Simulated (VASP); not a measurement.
# Cr (Im-3m) in VASP: further runs

Runs on Cr. Level: PBE. Tasks: single point, relaxation of cell and atoms.

Program: VASP 6.6.1. These are calculated values, not measurements. Logs are shortened: lines on timing, memory, paths and dates and some standing lists are left out, and cuts for length are marked.

### 1 The cell of the first run

It takes space group Im-3m (No. 229, cubic). The conventional cell has a = 2.866 Å, b = 2.866 Å, c = 2.866 Å, α = 90.00°, β = 90.00°, γ = 90.00°. Cr (site symmetry m-3m) has 14 Cr at 2.48 to 2.87 Å within 3.3 Å.

### 2 Single point, PBE, collinear spin, antiferromagnetic start

Input file INCAR:

```
PREC = Accurate
ENCUT = 520
EDIFF = 1E-6
ISMEAR = 0
SIGMA = 0.15
LREAL = False
LASPH = True
NELM = 150
ALGO = Normal
ISIF = 2
LWAVE = False
LCHARG = False
ISPIN = 2
MAGMOM = -1.11 1.11
LORBIT = 11
LMAXMIX = 4
GGA = PE
NBANDS = 23
```

Input file KPOINTS:

```
Automatic mesh
0
Gamma
  16 16 16
```

Input file POSCAR:

```
Cr
1.0
    0.0000000000      0.0000000000     -2.8659821328
    0.0000000000     -2.8659821328      0.0000000000
   -2.8659821328      0.0000000000      0.0000000000
Cr
2
Direct
    0.5000000000      0.5000000000      0.5000000000
    0.0000000000      0.0000000000      0.0000000000
```

Potentials or basis: VASP PAW PBE potentials, release 64 (Cr_pv).

Run with:

```bash
cat potpaw_PBE.64/Cr_pv/POTCAR > POTCAR
mpirun -np 1 vasp_std > vasp.out
```

OUTCAR:

```text
PREC = Accurate
   ENCUT = 520
   EDIFF = 1E-6
   ISMEAR = 0
   LREAL = False
   LASPH = True
   NELM = 150
   ISIF = 2
   ISPIN = 2
   LORBIT = 11
   GGA = PE

 ion  position               nearest neighbor table
   1  0.500  0.500  0.500-   2 2.48   2 2.48   2 2.48   2 2.48   2 2.48   2 2.48   2 2.48   2 2.48

   2  0.000  0.000  0.000-   1 2.48   1 2.48   1 2.48   1 2.48   1 2.48   1 2.48   1 2.48   1 2.48

  LATTYP: Found a simple cubic cell.
 ALAT       =     2.8659821328

  Lattice vectors:

 A1 = (   0.0000000000,   0.0000000000,  -2.8659821328)
 A2 = (   0.0000000000,  -2.8659821328,   0.0000000000)
 A3 = (  -2.8659821328,   0.0000000000,   0.0000000000)

Analysis of symmetry for initial positions (statically):
=====================================================================
 Subroutine PRICEL returns following result:

  LATTYP: Found a body centered cubic cell.
 ALAT       =     2.8659821328

  Lattice vectors:

 A1 = (   1.4329910664,  -1.4329910664,  -1.4329910664)
 A2 = (  -1.4329910664,  -1.4329910664,   1.4329910664)
 A3 = (  -1.4329910664,   1.4329910664,  -1.4329910664)

   2 primitive cells build up your supercell.

 Routine SETGRP: Setting up the symmetry group for a
 simple cubic supercell.

 Subroutine GETGRP returns: Found 48 space group operations
 (whereof 48 operations were pure point group operations)
 out of a pool of 48 trial point group operations.

The static configuration has the point symmetry O_h .

Analysis of symmetry for dynamics (positions and initial velocities):
=====================================================================
 Subroutine PRICEL returns following result:

  LATTYP: Found a body centered cubic cell.
 ALAT       =     2.8659821328

  Lattice vectors:

 A1 = (   1.4329910664,  -1.4329910664,  -1.4329910664)
 A2 = (  -1.4329910664,  -1.4329910664,   1.4329910664)
 A3 = (  -1.4329910664,   1.4329910664,  -1.4329910664)

   2 primitive cells build up your supercell.

 Routine SETGRP: Setting up the symmetry group for a
 simple cubic supercell.

 Subroutine GETGRP returns: Found 48 space group operations
 (whereof 48 operations were pure point group operations)
 out of a pool of 48 trial point group operations.

The dynamic configuration has the point symmetry O_h .

Analysis of structural, dynamic, and magnetic symmetry:
=====================================================================
 Subroutine PRICEL returns following result:

  LATTYP: Found a body centered cubic cell.
 ALAT       =     2.8659821328

  Lattice vectors:

 A1 = (   1.4329910664,  -1.4329910664,  -1.4329910664)
 A2 = (  -1.4329910664,  -1.4329910664,   1.4329910664)
 A3 = (  -1.4329910664,   1.4329910664,  -1.4329910664)

   2 primitive cells build up your supercell.

 Routine SETGRP: Setting up the symmetry group for a
 simple cubic supercell.

 Subroutine GETGRP returns: Found 48 space group operations
 (whereof 48 operations were pure point group operations)
 out of a pool of 48 trial point group operations.

The overall configuration has the point symmetry O_h .

 Subroutine INISYM returns: Found 48 space group operations
 (whereof 48 operations are pure point group operations),
 and found     2 'primitive' translations

----------------------------------------------------------------------------------------

                                     Primitive cell

  volume of cell :      11.7704

  direct lattice vectors                    reciprocal lattice vectors
     1.432991066 -1.432991066 -1.432991066     0.000000000 -0.348920528 -0.348920528
    -1.432991066 -1.432991066  1.432991066    -0.348920528 -0.348920528  0.000000000
    -1.432991066  1.432991066 -1.432991066    -0.348920528  0.000000000 -0.348920528

  length of vectors
     2.482013334  2.482013334  2.482013334     0.493448143  0.493448143  0.493448143

  position of ions in fractional coordinates (direct lattice)
     1.000000000  1.000000000  1.000000000

  ion indices of the primitive-cell ions
   primitive index   ion index
                 1           1

----------------------------------------------------------------------------------------

 KPOINTS: Automatic mesh

Automatic generation of k-mesh.
 Grid dimensions read from file:
 generate k-points for:   16   16   16

 Generating k-lattice:

  Cartesian coordinates                     Fractional coordinates (reciprocal lattice)
     0.000000000  0.000000000 -0.021807533     0.062500000  0.000000000  0.000000000
     0.000000000 -0.021807533  0.000000000     0.000000000  0.062500000  0.000000000
    -0.021807533  0.000000000  0.000000000     0.000000000  0.000000000  0.062500000

  Length of vectors
     0.021807533  0.021807533  0.021807533

  Shift w.r.t. Gamma in fractional coordinates (k-lattice)
     0.000000000  0.000000000  0.000000000

 Subroutine IBZKPT returns following result:
 ===========================================

 Found    165 irreducible k-points:

 Following reciprocal coordinates:
            Coordinates               Weight
  0.000000  0.000000  0.000000      1.000000
  0.062500  0.000000  0.000000      6.000000
  0.125000  0.000000  0.000000      6.000000
  0.187500  0.000000  0.000000      6.000000
  0.250000  0.000000  0.000000      6.000000
  0.312500  0.000000  0.000000      6.000000
[... 16 lines left out ...]
  0.437500  0.125000  0.000000     24.000000
  0.500000  0.125000  0.000000     12.000000
 [... further k-points ...]
   k-points           NKPTS =    165   k-points in BZ     NKDIM =    165   number of bands    NBANDS=     23
   number of dos      NEDOS =    301   number of ions     NIONS =      2
   total plane-waves  NPLWV =  13824
   dimension x,y,z NGX =    24 NGY =   24 NGZ =   24
   dimension x,y,z NGXF=    48 NGYF=   48 NGZF=   48
   ions per type =               2
   NGX,Y,Z   is equivalent  to a cutoff of  13.92, 13.92, 13.92 a.u.
   NGXF,Y,Z  is equivalent  to a cutoff of  27.84, 27.84, 27.84 a.u.
 SYSTEM =  unknown system
   PREC   = accura    normal or accurate (medium, high low for compatibility)
   ISTART =      0    job   : 0-new  1-cont  2-samecut
   ICHARG =      2    charge: 1-file 2-atom 10-const
   ISPIN  =      2    spin polarized calculation?
   LNONCOLLINEAR =      F non collinear calculations
   LSORBIT =      F    spin-orbit coupling
   LASPH  =      T    aspherical Exc in radial PAW
   ENCUT  =  520.0 eV  38.22 Ry    6.18 a.u.   5.33  5.33  5.33*2*pi/ulx,y,z
   NELM   =    150;   NELMIN=  2; NELMDL= -5     # of ELM steps
   EDIFF  = 0.1E-05   stopping-criterion for ELM
   LREAL  =      F    real-space projection
   EDIFFG = 0.1E-04   stopping-criterion for IOM
   NSW    =      0    number of steps for IOM
   IBRION =     -1    ionic relax: 0-MD 1-quasi-New 2-CG
   NFREE  =      0    steps in history (QN), initial steepest desc. (CG)
   ISIF   =      2    stress and relaxation
   ISYM   =      2    0-nonsym 1-usesym 2-fastsym
   POTIM  = 0.5000    time-step for ionic-motion
   TEBEG  =    0.0;   TEEND  =   0.0 temperature during run
   PSTRESS=    0.0 pullay stress
   NELECT =      24.0000    total number of electrons
   NUPDOWN=      -1.0000    fix difference up-down
   EMIN   =  10.00;   EMAX   =-10.00  energy-range for DOS
   EFERMI =   0.00;   METHOD = LEGACY
   ISMEAR =     0;   SIGMA  =   0.15  broadening in eV -4-tet -1-fermi 0-gaus
   EFERMI_NEDOS =   21; number of points for ismear=-14 and -15
   IALGO  =     38    algorithm
   IMIX   =      4    mixing-type and parameters
     AMIX     =   0.40;   BMIX     =  1.00
     AMIX_MAG =   1.60;   BMIX_MAG =  1.00
  volume/ion in A,a.u.               =      11.77        79.43
  Fermi-wavevector in a.u.,A,eV,Ry     =   1.647676  3.113656 36.937581  2.714836
  Thomas-Fermi vector in A             =   2.737094
   LORBIT       =     11    0 simple, 1 ext, 2 COOP (PROOUT), +10 PAW based schemes
   GGA     = PE    functional components
   LHFCALC =     F    Hartree Fock is set to
   AEXX    =    0.0000 exact exchange contribution
   IVDW    =     0    specifies the selected vdW correction
   LEPSILON=     F    determine dielectric tensor
   LRPA    =     F    only Hartree local field effects (RPA)
 spin polarized calculation
 Gauss-broadening in eV      SIGMA  =   0.15
  energy-cutoff  :      520.00
  volume of cell :       23.54
 maximum number of plane-waves:       655
 NGX is ok and might be reduce to    24
   NGX = 11   NGY = 11   NGZ = 11

 number of electron      23.9999978 magnetization      -0.0000000

 number of electron      23.9999978 magnetization       0.0000000

 Free energy of the ion-electron system (eV)
  ---------------------------------------------------
  ext. energy  EPLUGINS =         0.00000000
  ---------------------------------------------------
  free energy    TOTEN  =       -19.06460043 eV

  energy without entropy =      -19.05632655  energy(sigma->0) =      -19.06046349

 E-fermi :  10.6765     XC(G=0): -13.5459

 val. band max:       10.6712430098   @ k =   0.4375   0.3750   0.0000
 cond. band min:      10.7234279281   @ k =   0.3750   0.1250   0.0000
 fundamental gap:      0.0521849183
 Fermi energy:        10.6764592521

 spin component 1

 k-point     1 :       0.0000    0.0000    0.0000
  band No.  band energies     occupation
      1     -32.8564      1.00000
      2     -32.8564      1.00000
      3     -32.8564      1.00000
      4     -31.5934      1.00000
      5     -31.5934      1.00000
      6     -31.5934      1.00000
[... 15 lines left out ...]
     22      21.1630      0.00000
     23      27.8527      0.00000

 k-point     2 :       0.0625    0.0000    0.0000
  band No.  band energies     occupation
      1     -32.8597      1.00000
      2     -32.8533      1.00000
      3     -32.8533      1.00000
      4     -31.6025      1.00000
      5     -31.5957      1.00000
      6     -31.5957      1.00000
[... 15 lines left out ...]
     22      21.3609      0.00000
     23      27.8572      0.00000

 k-point     3 :       0.1250    0.0000    0.0000
  band No.  band energies     occupation
      1     -32.8692      1.00000
      2     -32.8446      1.00000
      3     -32.8446      1.00000
      4     -31.6285      1.00000
      5     -31.6023      1.00000
      6     -31.6023      1.00000
[... 15 lines left out ...]
     22      21.9189      0.00000
     23      27.8720      0.00000
[... 495 lines left out ...]
 k-point    23 :       0.4375    0.1250    0.0000
  band No.  band energies     occupation
      1     -32.9551      1.00000
      2     -32.8212      1.00000
      3     -32.7731      1.00000
      4     -31.7975      1.00000
      5     -31.6565      1.00000
      6     -31.6543      1.00000
[... 15 lines left out ...]
     22      26.8094      0.00000
     23      27.8796      0.00000

 k-point    24 :       0.5000    0.1250    0.0000
  band No.  band energies     occupation
      1     -32.9579      1.00000
      2     -32.8212      1.00000
      3     -32.7701      1.00000
      4     -31.8028      1.00000
      5     -31.6595      1.00000
      6     -31.6565      1.00000
[... 15 lines left out ...]
     22      25.9369      0.00000
     23      29.0702      0.00000

 [... further k-points ...]

 spin component 2

 k-point     1 :       0.0000    0.0000    0.0000
  band No.  band energies     occupation
      1     -32.8564      1.00000
      2     -32.8564      1.00000
      3     -32.8564      1.00000
      4     -31.5934      1.00000
      5     -31.5934      1.00000
      6     -31.5934      1.00000
[... 15 lines left out ...]
     22      21.1630      0.00000
     23      27.8527      0.00000

 k-point     2 :       0.0625    0.0000    0.0000
  band No.  band energies     occupation
      1     -32.8597      1.00000
      2     -32.8533      1.00000
      3     -32.8533      1.00000
      4     -31.6025      1.00000
      5     -31.5957      1.00000
      6     -31.5957      1.00000
[... 15 lines left out ...]
     22      21.3609      0.00000
     23      27.8572      0.00000

 k-point     3 :       0.1250    0.0000    0.0000
  band No.  band energies     occupation
      1     -32.8692      1.00000
      2     -32.8446      1.00000
      3     -32.8446      1.00000
      4     -31.6285      1.00000
      5     -31.6023      1.00000
      6     -31.6023      1.00000
[... 15 lines left out ...]
     22      21.9189      0.00000
     23      27.8720      0.00000
[... 495 lines left out ...]
 k-point    23 :       0.4375    0.1250    0.0000
  band No.  band energies     occupation
      1     -32.9551      1.00000
      2     -32.8212      1.00000
      3     -32.7731      1.00000
      4     -31.7975      1.00000
      5     -31.6565      1.00000
      6     -31.6543      1.00000
[... 15 lines left out ...]
     22      26.8094      0.00000
     23      27.8796      0.00000

 k-point    24 :       0.5000    0.1250    0.0000
  band No.  band energies     occupation
      1     -32.9579      1.00000
      2     -32.8212      1.00000
      3     -32.7701      1.00000
      4     -31.8028      1.00000
      5     -31.6595      1.00000
      6     -31.6565      1.00000
[... 15 lines left out ...]
     22      25.9369      0.00000
     23      29.0702      0.00000

 [... further k-points ...]
[... 5 lines left out ...]
  --------------------------------------------------------------------------------------
  -------------------------------------------------------------------------------------
  Total       -0.0105209     -0.0105209     -0.0105209     -0.0000000     -0.0000000      0.0000000
  in kB       -0.7160500     -0.7160500     -0.7160500     -0.0000000     -0.0000000      0.0000000
  external PRESSURE =      -0.7160500 kB  Pullay stress =       0.0000000 kB

 VOLUME and BASIS-vectors are now :
 -----------------------------------------------------------------------------
  energy-cutoff  :      520.00
  volume of cell :       23.54
      direct lattice vectors                 reciprocal lattice vectors
     0.000000000  0.000000000 -2.865982133     0.000000000  0.000000000 -0.348920528
     0.000000000 -2.865982133  0.000000000     0.000000000 -0.348920528  0.000000000
    -2.865982133  0.000000000  0.000000000    -0.348920528  0.000000000  0.000000000

 POSITION                                       TOTAL-FORCE (eV/Angst)
 -----------------------------------------------------------------------------------
     -1.43299     -1.43299     -1.43299        -0.000000     -0.000000     -0.000000
      0.00000      0.00000      0.00000         0.000000      0.000000      0.000000
 -----------------------------------------------------------------------------------
    total drift:                                0.000000     -0.000000     -0.000000

  FREE ENERGIE OF THE ION-ELECTRON SYSTEM (eV)
  ---------------------------------------------------
  free  energy   TOTEN  =       -19.0646004297 eV

  energy  without entropy=      -19.0563265455  energy(sigma->0) =      -19.06046349

 total charge

# of ion       s       p       d       tot
------------------------------------------
    1        0.434   6.392   4.196  11.021
    2        0.434   6.392   4.196  11.021
--------------------------------------------------
tot          0.867  12.783   8.391  22.042

 magnetization (x)

# of ion       s       p       d       tot
------------------------------------------
    1       -0.014  -0.008  -1.091  -1.113
    2        0.014   0.008   1.091   1.113
--------------------------------------------------
tot          0.000   0.000  -0.000  -0.000
```

Wall time 2.1 min (1 thread of Intel Xeon Platinum 8488C (Sapphire Rapids), shared host); peak memory 0.23 GiB.

What came out:

```yaml
Free_energy: -19.0646 eV
Pressure: -0.1 GPa
Band_gap_on_the_k_mesh: zero (filled and empty bands overlap)
Net_moment: 0.00 μB per cell
Site_moments: Cr -1.11, +1.11 μB
Valence_electrons_inside_the_program's_atomic_spheres: Cr 11.02
```

### 3 Relaxation of cell and atoms, PBE, collinear spin, antiferromagnetic start

Input file INCAR:

```
  PREC = Accurate
  ENCUT = 600
  EDIFF = 1E-6
  ISMEAR = 0
  SIGMA = 0.15
  LREAL = F
  LASPH = T
  NELM = 150
  ALGO = Normal
  ISIF = 3
  LWAVE = F
  LCHARG = F
  ISPIN = 2
  MAGMOM = -1.11 1.11
  LORBIT = 11
  LMAXMIX = 4
  GGA = PE
  IBRION = 2
  NSW = 80
  EDIFFG = -0.001
```

Input file KPOINTS:

```
regular mesh
0
Gamma
  16 16 16
```

Input file POSCAR:

```
Cr
1.0
    0.0000000000      0.0000000000     -2.8658264677
    0.0000000000     -2.8658264677      0.0000000000
   -2.8658264677      0.0000000000      0.0000000000
Cr
2
Direct
    0.5000000000      0.5000000000      0.5000000000
    0.0000000000      0.0000000000      0.0000000000
```

Potentials or basis: VASP PAW PBE potentials, release 64 (Cr_pv).

Run with:

```bash
cat potpaw_PBE.64/Cr_pv/POTCAR > POTCAR
mpirun -np 1 vasp_std > vasp.out
```

OUTCAR:

```text
PREC = Accurate
   ENCUT = 600
   EDIFF = 1E-6
   ISMEAR = 0
   LREAL = F
   LASPH = T
   NELM = 150
   ISIF = 3
   ISPIN = 2
   LORBIT = 11
   GGA = PE
   IBRION = 2
   NSW = 80
   EDIFFG = -0.001

 ion  position               nearest neighbor table
   1  0.500  0.500  0.500-   2 2.48   2 2.48   2 2.48   2 2.48   2 2.48   2 2.48   2 2.48   2 2.48

   2  0.000  0.000  0.000-   1 2.48   1 2.48   1 2.48   1 2.48   1 2.48   1 2.48   1 2.48   1 2.48

  LATTYP: Found a simple cubic cell.
 ALAT       =     2.8658264677

  Lattice vectors:

 A1 = (   0.0000000000,   0.0000000000,  -2.8658264677)
 A2 = (   0.0000000000,  -2.8658264677,   0.0000000000)
 A3 = (  -2.8658264677,   0.0000000000,   0.0000000000)

Analysis of symmetry for initial positions (statically):
=====================================================================
[... 342 lines left out ...]
 fundamental gap:      0.0514618965
 Fermi energy:        10.6807541384

 spin component 1

 k-point     1 :       0.0000    0.0000    0.0000
  band No.  band energies     occupation
      1     -32.8516      1.00000
      2     -32.8516      1.00000
      3     -32.8516      1.00000
      4     -31.5902      1.00000
      5     -31.5902      1.00000
      6     -31.5902      1.00000
[... 435 lines left out ...]
      5     -31.6565      1.00000
      6     -31.6536      1.00000
[... 8 lines left out ...]
     15      11.9286      0.00000
     16      12.3966      0.00000

 [... further k-points ...]

 spin component 2

 k-point     1 :       0.0000    0.0000    0.0000
  band No.  band energies     occupation
      1     -32.8516      1.00000
      2     -32.8516      1.00000
      3     -32.8516      1.00000
      4     -31.5902      1.00000
      5     -31.5902      1.00000
      6     -31.5902      1.00000
[... 476 lines left out ...]
  FREE ENERGIE OF THE ION-ELECTRON SYSTEM (eV)
  ---------------------------------------------------
  free  energy   TOTEN  =       -19.0642087033 eV

  energy  without entropy=      -19.0559229750  energy(sigma->0) =      -19.06006584

 reached required accuracy - stopping structural energy minimisation

 total charge

# of ion       s       p       d       tot
------------------------------------------
    1        0.434   6.392   4.196  11.022
    2        0.434   6.392   4.196  11.022
--------------------------------------------------
tot          0.867  12.783   8.393  22.043

 magnetization (x)

# of ion       s       p       d       tot
------------------------------------------
    1       -0.014  -0.008  -1.089  -1.111
    2        0.014   0.008   1.089   1.111
--------------------------------------------------
tot          0.000   0.000  -0.000  -0.000
```

CONTCAR:

```text
Cr
   1.00000000000000
     0.0000000000000000    0.0000000000000000   -2.8656698832136924
     0.0000000000000000   -2.8656698832136924    0.0000000000000000
    -2.8656698832136924    0.0000000000000000   -0.0000000000000000
  Cr
     2
Direct
     0.5000000000000000    0.5000000000000000    0.5000000000000000
     1.0000000000000000    1.0000000000000000    1.0000000000000000

  0.00000000E+00  0.00000000E+00  0.00000000E+00
  0.00000000E+00  0.00000000E+00  0.00000000E+00
```

It took 2.4 min on 1 thread of Intel Xeon Platinum 8488C (Sapphire Rapids), shared host; peak memory 0.24 GiB.

What came out:

| Property | Result |
| --- | --- |
| Free energy | -19.0642 eV |
| Relaxed volume | 11.77 Å³/atom |
| Relaxed cell | a = 2.866 Å, b = 2.866 Å, c = 2.866 Å, α = 90.00°, β = 90.00°, γ = 90.00° |
| Space group after relaxing (to 0.1 Å) | Im-3m (No. 229) |
| Energy gained by relaxing | 0.0 meV/atom |
| Ionic steps | 4 |
| Pressure after relaxing | 0.0 GPa |
| Band gap on the k mesh | zero (filled and empty bands overlap) |
| Net moment | 0.00 μB per cell |
| Site moments | Cr -1.11, +1.11 μB |
| Valence electrons inside the program's atomic spheres | Cr 11.02 |

Final structure:
```xyz
2
Lattice="0.0000 0.0000 -2.8657 0.0000 -2.8657 0.0000 -2.8657 0.0000 0.0000" Properties=species:S:1:pos:R:3 pbc="T T T"
Cr   -1.4328   -1.4328   -1.4328
Cr   -2.8657   -2.8657   -2.8657
```
